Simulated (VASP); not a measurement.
# ScCu2 (I4/mmm) in VASP: single point with r2SCAN

Aim: the single point of ScCu2 with r2SCAN.

All numbers are computed with VASP 6.6.1; they aren't measurements. Logs are shortened: lines on timing, memory, paths and dates and some standing lists are left out, and cuts for length are marked.

## 1. The cell of the first run

It takes space group I4/mmm (No. 139, tetragonal). Conventional cell: a = 3.271 Å, b = 3.271 Å, c = 8.315 Å, α = 90.00°, β = 90.00°, γ = 90.00°. Sc (site symmetry 4/mmm) has 10 Cu at 2.71 to 2.73 Å and 4 Sc at 3.27 Å within 3.6 Å. Within 3.5 Å of Cu (site symmetry 4mm) lie 9 Cu at 2.63 to 3.27 Å and 5 Sc at 2.71 to 2.73 Å.

## 2. Single point, r2SCAN

POSCAR reads:

```
ScCu2
1.0
   -1.6355256401      1.6355256401      4.1576671389
    1.6355256401     -1.6355256401      4.1576671389
    1.6355256401      1.6355256401     -4.1576671389
Sc Cu
1 2
Direct
    0.0000000000      0.0000000000      0.0000000000
    0.6743500302      0.6743500302      0.0000000000
    0.3256499698      0.3256499698      0.0000000000
```

INCAR.step1 reads:

```
SYSTEM = ScCu2
PREC     = Accurate       ! precision mode
ENCUT    = 520            ! plane-wave cutoff, eV
ISMEAR   = 0              ! smearing method
SIGMA    = 0.1            ! smearing width, eV
LREAL    = .FALSE.        ! projectors in reciprocal space
LASPH    = .TRUE.         ! aspherical terms in the spheres
NELM     = 80             ! most SCF steps
NBANDS   = 24             ! bands
GGA      = PE             ! functional
ALGO     = Normal         ! electronic algorithm
EDIFF    = 1E-4           ! SCF threshold, eV
LWAVE    = .TRUE.         ! write WAVECAR
LCHARG   = .FALSE.        ! write CHGCAR
```

INCAR.step2 reads:

```
SYSTEM = ScCu2
PREC     = Accurate       ! precision mode
ENCUT    = 520            ! plane-wave cutoff, eV
EDIFF    = 1E-6           ! SCF threshold, eV
ISMEAR   = 0              ! smearing method
SIGMA    = 0.1            ! smearing width, eV
LREAL    = .FALSE.        ! projectors in reciprocal space
LASPH    = .TRUE.         ! aspherical terms in the spheres
NELM     = 80             ! most SCF steps
ALGO     = Normal         ! electronic algorithm
ISIF     = 2              ! what is computed and relaxed
LWAVE    = .FALSE.        ! write WAVECAR
LCHARG   = .FALSE.        ! write CHGCAR
METAGGA  = R2SCAN         ! meta-GGA
LMIXTAU  = .TRUE.       
NBANDS   = 24             ! bands
ISTART   = 1
```

KPOINTS reads:

```
regular mesh
0
G
  16 16 16
  0 0 0
```

Potentials or basis: VASP PAW PBE potentials, release 64 (Sc_sv, Cu).

Started as:

```console
$ cat potpaw_PBE.64/Sc_sv/POTCAR potpaw_PBE.64/Cu/POTCAR > POTCAR
$ cp INCAR.step1 INCAR
$ mpirun -np 1 vasp_std > vasp.out
$ cp INCAR.step2 INCAR
$ mpirun -np 1 vasp_std > vasp.out
```

OUTCAR:

```text
SYSTEM = ScCu2
   PREC = Accurate
   ENCUT = 520
   EDIFF = 1E-6
   ISMEAR = 0
   LREAL = .FALSE.
   LASPH = .TRUE.
   NELM = 80
   ISIF = 2
   METAGGA = R2SCAN
   ISTART = 1

 ion  position               nearest neighbor table
   1  0.000  0.000  0.000-   2 2.71   3 2.71   2 2.73   3 2.73   2 2.73   2 2.73   2 2.73   3 2.73
                             3 2.73   3 2.73
   2  0.674  0.674  0.000-   3 2.63   3 2.63   3 2.63   3 2.63   1 2.71   1 2.73   1 2.73   1 2.73
                             1 2.73
   3  0.326  0.326  0.000-   2 2.63   2 2.63   2 2.63   2 2.63   1 2.71   1 2.73   1 2.73   1 2.73
                             1 2.73

  LATTYP: Found a body centered tetragonal cell.
 ALAT       =     3.2710512802
 C/A-ratio  =     2.5420984159

  Lattice vectors:

 A1 = (  -1.6355256401,   1.6355256401,   4.1576671389)
 A2 = (   1.6355256401,  -1.6355256401,   4.1576671389)
 A3 = (   1.6355256401,   1.6355256401,  -4.1576671389)

Analysis of symmetry for initial positions (statically):
=====================================================================
 Subroutine PRICEL returns:
 Original cell was already a primitive cell.

 Routine SETGRP: Setting up the symmetry group for a
 body centered tetragonal supercell.

 Subroutine GETGRP returns: Found 16 space group operations
 (whereof 16 operations were pure point group operations)
 out of a pool of 16 trial point group operations.

The static configuration has the point symmetry D_4h.

Analysis of symmetry for dynamics (positions and initial velocities):
=====================================================================
 Subroutine PRICEL returns:
 Original cell was already a primitive cell.

 Routine SETGRP: Setting up the symmetry group for a
 body centered tetragonal supercell.

 Subroutine GETGRP returns: Found 16 space group operations
 (whereof 16 operations were pure point group operations)
 out of a pool of 16 trial point group operations.

The dynamic configuration has the point symmetry D_4h.

 Subroutine INISYM returns: Found 16 space group operations
 (whereof 16 operations are pure point group operations),
 and found     1 'primitive' translations

----------------------------------------------------------------------------------------

                                     Primitive cell

  volume of cell :      44.4861

  direct lattice vectors                    reciprocal lattice vectors
    -1.635525640  1.635525640  4.157667139     0.000000000  0.305712113  0.120259747
     1.635525640 -1.635525640  4.157667139     0.305712113  0.000000000  0.120259747
     1.635525640  1.635525640 -4.157667139     0.305712113  0.305712113  0.000000000

  length of vectors
     4.757739408  4.757739408  4.757739408     0.328515301  0.328515301  0.432342217

  position of ions in fractional coordinates (direct lattice)
     0.000000000  0.000000000  0.000000000
     0.674350030  0.674350030  0.000000000
     0.325649970  0.325649970  0.000000000

  ion indices of the primitive-cell ions
   primitive index   ion index
                 1           1
                 2           2
                 3           3

----------------------------------------------------------------------------------------

 KPOINTS: regular mesh

Automatic generation of k-mesh.
 Grid dimensions read from file:
 generate k-points for:   16   16   16

 Generating k-lattice:

  Cartesian coordinates                     Fractional coordinates (reciprocal lattice)
     0.000000000  0.019107007  0.007516234     0.062500000  0.000000000  0.000000000
     0.019107007  0.000000000  0.007516234     0.000000000  0.062500000  0.000000000
     0.019107007  0.019107007  0.000000000     0.000000000  0.000000000  0.062500000

  Length of vectors
     0.020532206  0.020532206  0.027021389

  Shift w.r.t. Gamma in fractional coordinates (k-lattice)
     0.000000000  0.000000000  0.000000000

 Subroutine IBZKPT returns following result:
 ===========================================

 Found    349 irreducible k-points:

 Following reciprocal coordinates:
            Coordinates               Weight
  0.000000  0.000000  0.000000      1.000000
  0.062500 -0.000000  0.000000      8.000000
  0.125000 -0.000000  0.000000      8.000000
  0.187500 -0.000000  0.000000      8.000000
  0.250000 -0.000000  0.000000      8.000000
  0.312500 -0.000000  0.000000      8.000000
[... 16 lines left out ...]
 -0.125000  0.062500 -0.000000     16.000000
 -0.062500  0.062500  0.000000      4.000000
 [... further k-points ...]
   k-points           NKPTS =    349   k-points in BZ     NKDIM =    349   number of bands    NBANDS=     24
   number of dos      NEDOS =    301   number of ions     NIONS =      3
   total plane-waves  NPLWV =  46656
   dimension x,y,z NGX =    36 NGY =   36 NGZ =   36
   dimension x,y,z NGXF=    72 NGYF=   72 NGZF=   72
   ions per type =               1   2
   NGX,Y,Z   is equivalent  to a cutoff of  12.58, 12.58, 12.58 a.u.
   NGXF,Y,Z  is equivalent  to a cutoff of  25.16, 25.16, 25.16 a.u.
 SYSTEM =  ScCu2
   PREC   = accura    normal or accurate (medium, high low for compatibility)
   ISTART =      1    job   : 0-new  1-cont  2-samecut
   ICHARG =      0    charge: 1-file 2-atom 10-const
   ISPIN  =      1    spin polarized calculation?
   LNONCOLLINEAR =      F non collinear calculations
   LSORBIT =      F    spin-orbit coupling
   LASPH  =      T    aspherical Exc in radial PAW
   ENCUT  =  520.0 eV  38.22 Ry    6.18 a.u.   8.85  8.85  8.85*2*pi/ulx,y,z
   NELM   =     80;   NELMIN=  2; NELMDL=  0     # of ELM steps
   EDIFF  = 0.1E-05   stopping-criterion for ELM
   LREAL  =      F    real-space projection
   EDIFFG = 0.1E-04   stopping-criterion for IOM
   NSW    =      0    number of steps for IOM
   IBRION =     -1    ionic relax: 0-MD 1-quasi-New 2-CG
   NFREE  =      0    steps in history (QN), initial steepest desc. (CG)
   ISIF   =      2    stress and relaxation
   ISYM   =      2    0-nonsym 1-usesym 2-fastsym
   POTIM  = 0.5000    time-step for ionic-motion
   TEBEG  =    0.0;   TEEND  =   0.0 temperature during run
   PSTRESS=    0.0 pullay stress
   NELECT =      33.0000    total number of electrons
   NUPDOWN=      -1.0000    fix difference up-down
   EMIN   =  10.00;   EMAX   =-10.00  energy-range for DOS
   EFERMI =   0.00;   METHOD = LEGACY
   ISMEAR =     0;   SIGMA  =   0.10  broadening in eV -4-tet -1-fermi 0-gaus
   EFERMI_NEDOS =   21; number of points for ismear=-14 and -15
   IALGO  =     38    algorithm
   IMIX   =      4    mixing-type and parameters
     AMIX     =   0.40;   BMIX     =  1.00
     AMIX_MAG =   1.60;   BMIX_MAG =  1.00
  volume/ion in A,a.u.               =      14.83       100.07
  Fermi-wavevector in a.u.,A,eV,Ry     =   1.481965  2.800508 29.881399  2.196221
  Thomas-Fermi vector in A             =   2.595810
   LORBIT       =      0    0 simple, 1 ext, 2 COOP (PROOUT), +10 PAW based schemes
   METAGGA = R2SCAN    functional components
   LHFCALC =     F    Hartree Fock is set to
   AEXX    =    0.0000 exact exchange contribution
   IVDW    =     0    specifies the selected vdW correction
   LEPSILON=     F    determine dielectric tensor
   LRPA    =     F    only Hartree local field effects (RPA)
 non-spin polarized calculation
 Gauss-broadening in eV      SIGMA  =   0.10
  energy-cutoff  :      520.00
  volume of cell :       44.49
 maximum number of plane-waves:      1216
   NGX = 17   NGY = 17   NGZ = 17

 number of electron      32.9999997 magnetization

 Free energy of the ion-electron system (eV)
  ---------------------------------------------------
  ext. energy  EPLUGINS =         0.00000000
  ---------------------------------------------------
  free energy    TOTEN  =       -33.75931134 eV

  energy without entropy =      -33.75448047  energy(sigma->0) =      -33.75689590

 E-fermi :   6.2067     XC(G=0): -12.6807

 val. band max:        6.2010009866   @ k =   0.3125   0.1250   0.0625
 cond. band min:       6.2154933802   @ k =   0.5000   0.1250   0.0000
 fundamental gap:      0.0144923936
 Fermi energy:         6.2067339439

 k-point     1 :       0.0000    0.0000    0.0000
  band No.  band energies     occupation
      1     -45.2259      2.00000
      2     -22.9406      2.00000
      3     -22.7980      2.00000
      4     -22.7980      2.00000
      5      -1.9894      2.00000
      6       2.1186      2.00000
[... 16 lines left out ...]
     23      16.3877      0.00000
     24      16.3877      0.00000

 k-point     2 :       0.0625   -0.0000    0.0000
  band No.  band energies     occupation
      1     -45.2251      2.00000
      2     -22.9398      2.00000
      3     -22.8070      2.00000
      4     -22.7972      2.00000
      5      -1.9150      2.00000
      6       2.1187      2.00000
[... 16 lines left out ...]
     23      15.3933      0.00000
     24      16.2375      0.00000

 k-point     3 :       0.1250   -0.0000    0.0000
  band No.  band energies     occupation
      1     -45.2228      2.00000
      2     -22.9375      2.00000
      3     -22.8325      2.00000
      4     -22.7949      2.00000
      5      -1.6944      2.00000
      6       2.1091      2.00000
[... 16 lines left out ...]
     23      14.2071      0.00000
     24      16.0758      0.00000
[... 514 lines left out ...]
 k-point    23 :      -0.1250    0.0625   -0.0000
  band No.  band energies     occupation
      1     -45.2220      2.00000
      2     -22.9361      2.00000
      3     -22.8316      2.00000
      4     -22.8038      2.00000
      5      -1.6611      2.00000
      6       2.1341      2.00000
[... 16 lines left out ...]
     23      14.3542      0.00000
     24      15.5006      0.00000

 k-point    24 :      -0.0625    0.0625    0.0000
  band No.  band energies     occupation
      1     -45.2243      2.00000
      2     -22.9387      2.00000
      3     -22.8068      2.00000
      4     -22.8056      2.00000
      5      -1.8610      2.00000
      6       2.1304      2.00000
[... 16 lines left out ...]
     23      15.4654      0.00000
     24      15.5329      0.00000

 [... further k-points ...]

------------------------ aborting loop because EDIFF is reached ----------------------------------------

  FORCE on cell =-STRESS in cart. coord.  units (eV):
  Direction    XX          YY          ZZ          XY          YZ          ZX
  --------------------------------------------------------------------------------------
  -------------------------------------------------------------------------------------
  Total        0.1999387      0.1999387      0.2371572      0.0000000     -0.0000000      0.0000000
  in kB        7.2008379      7.2008379      8.5412718      0.0000000     -0.0000000      0.0000000
  external PRESSURE =       7.6476492 kB  Pullay stress =       0.0000000 kB

 VOLUME and BASIS-vectors are now :
 -----------------------------------------------------------------------------
  energy-cutoff  :      520.00
  volume of cell :       44.49
      direct lattice vectors                 reciprocal lattice vectors
    -1.635525640  1.635525640  4.157667139     0.000000000  0.305712113  0.120259747
     1.635525640 -1.635525640  4.157667139     0.305712113  0.000000000  0.120259747
     1.635525640  1.635525640 -4.157667139     0.305712113  0.305712113  0.000000000

 POSITION                                       TOTAL-FORCE (eV/Angst)
 -----------------------------------------------------------------------------------
      0.00000      0.00000      0.00000        -0.000000     -0.000000     -0.000000
      0.00000      0.00000      5.60745         0.000000      0.000000      0.013425
      0.00000      0.00000      2.70789        -0.000000     -0.000000     -0.013425
 -----------------------------------------------------------------------------------
    total drift:                                0.000000      0.000000     -0.000000

  FREE ENERGIE OF THE ION-ELECTRON SYSTEM (eV)
  ---------------------------------------------------
  free  energy   TOTEN  =       -33.7593113381 eV

  energy  without entropy=      -33.7544804663  energy(sigma->0) =      -33.75689590
```

Wall time 54 min (1 thread of Oxide Virtual Turin-like, shared host); peak memory 0.45 GiB.

What came out:

* Free energy: -33.7593 eV
* Pressure: 0.8 GPa
* Largest force: 0.013 eV/Å
* Band gap on the k mesh: zero (an odd number of electrons rules out a gap without spin polarisation)

Forces in eV/Å, atoms in the order of the input:
```
Sc   0.000  0.000  0.000
Cu   0.000  0.000  0.013
Cu   0.000  0.000 -0.013
```

Stress tensor (GPa, compression positive):
```
0.72 0.00 0.00
0.00 0.72 0.00
0.00 0.00 0.85
```

Levels at points of the mesh, in eV from the Fermi level:
| k point | band 12 | band 13 | band 14 | band 15 | band 16 | band 17 | band 18 | band 19 | band 20 | band 21 |
| --- | --- | --- | --- | --- | --- | --- | --- | --- | --- | --- |
| (0.00, 0.00, 0.00) | -3.17 | -3.06 | -3.06 | -2.46 | -0.90 | 0.97 | 1.98 | 1.98 | 2.56 | 3.62 |
| (0.50, 0.00, 0.00) | -2.85 | -2.83 | -2.49 | -2.44 | -1.93 | 0.58 | 0.63 | 1.67 | 2.26 | 3.38 |
| (0.50, 0.50, 0.00) | -2.76 | -2.71 | -2.69 | -1.90 | -1.47 | -0.72 | 1.77 | 1.82 | 3.08 | 4.23 |
| (0.50, 0.50, 0.50) | -2.94 | -2.94 | -2.85 | -2.57 | -2.44 | 1.02 | 2.71 | 3.10 | 3.10 | 3.60 |

Caveat: the PAW data sets were made with another functional, which shifts forces and pressure a little.
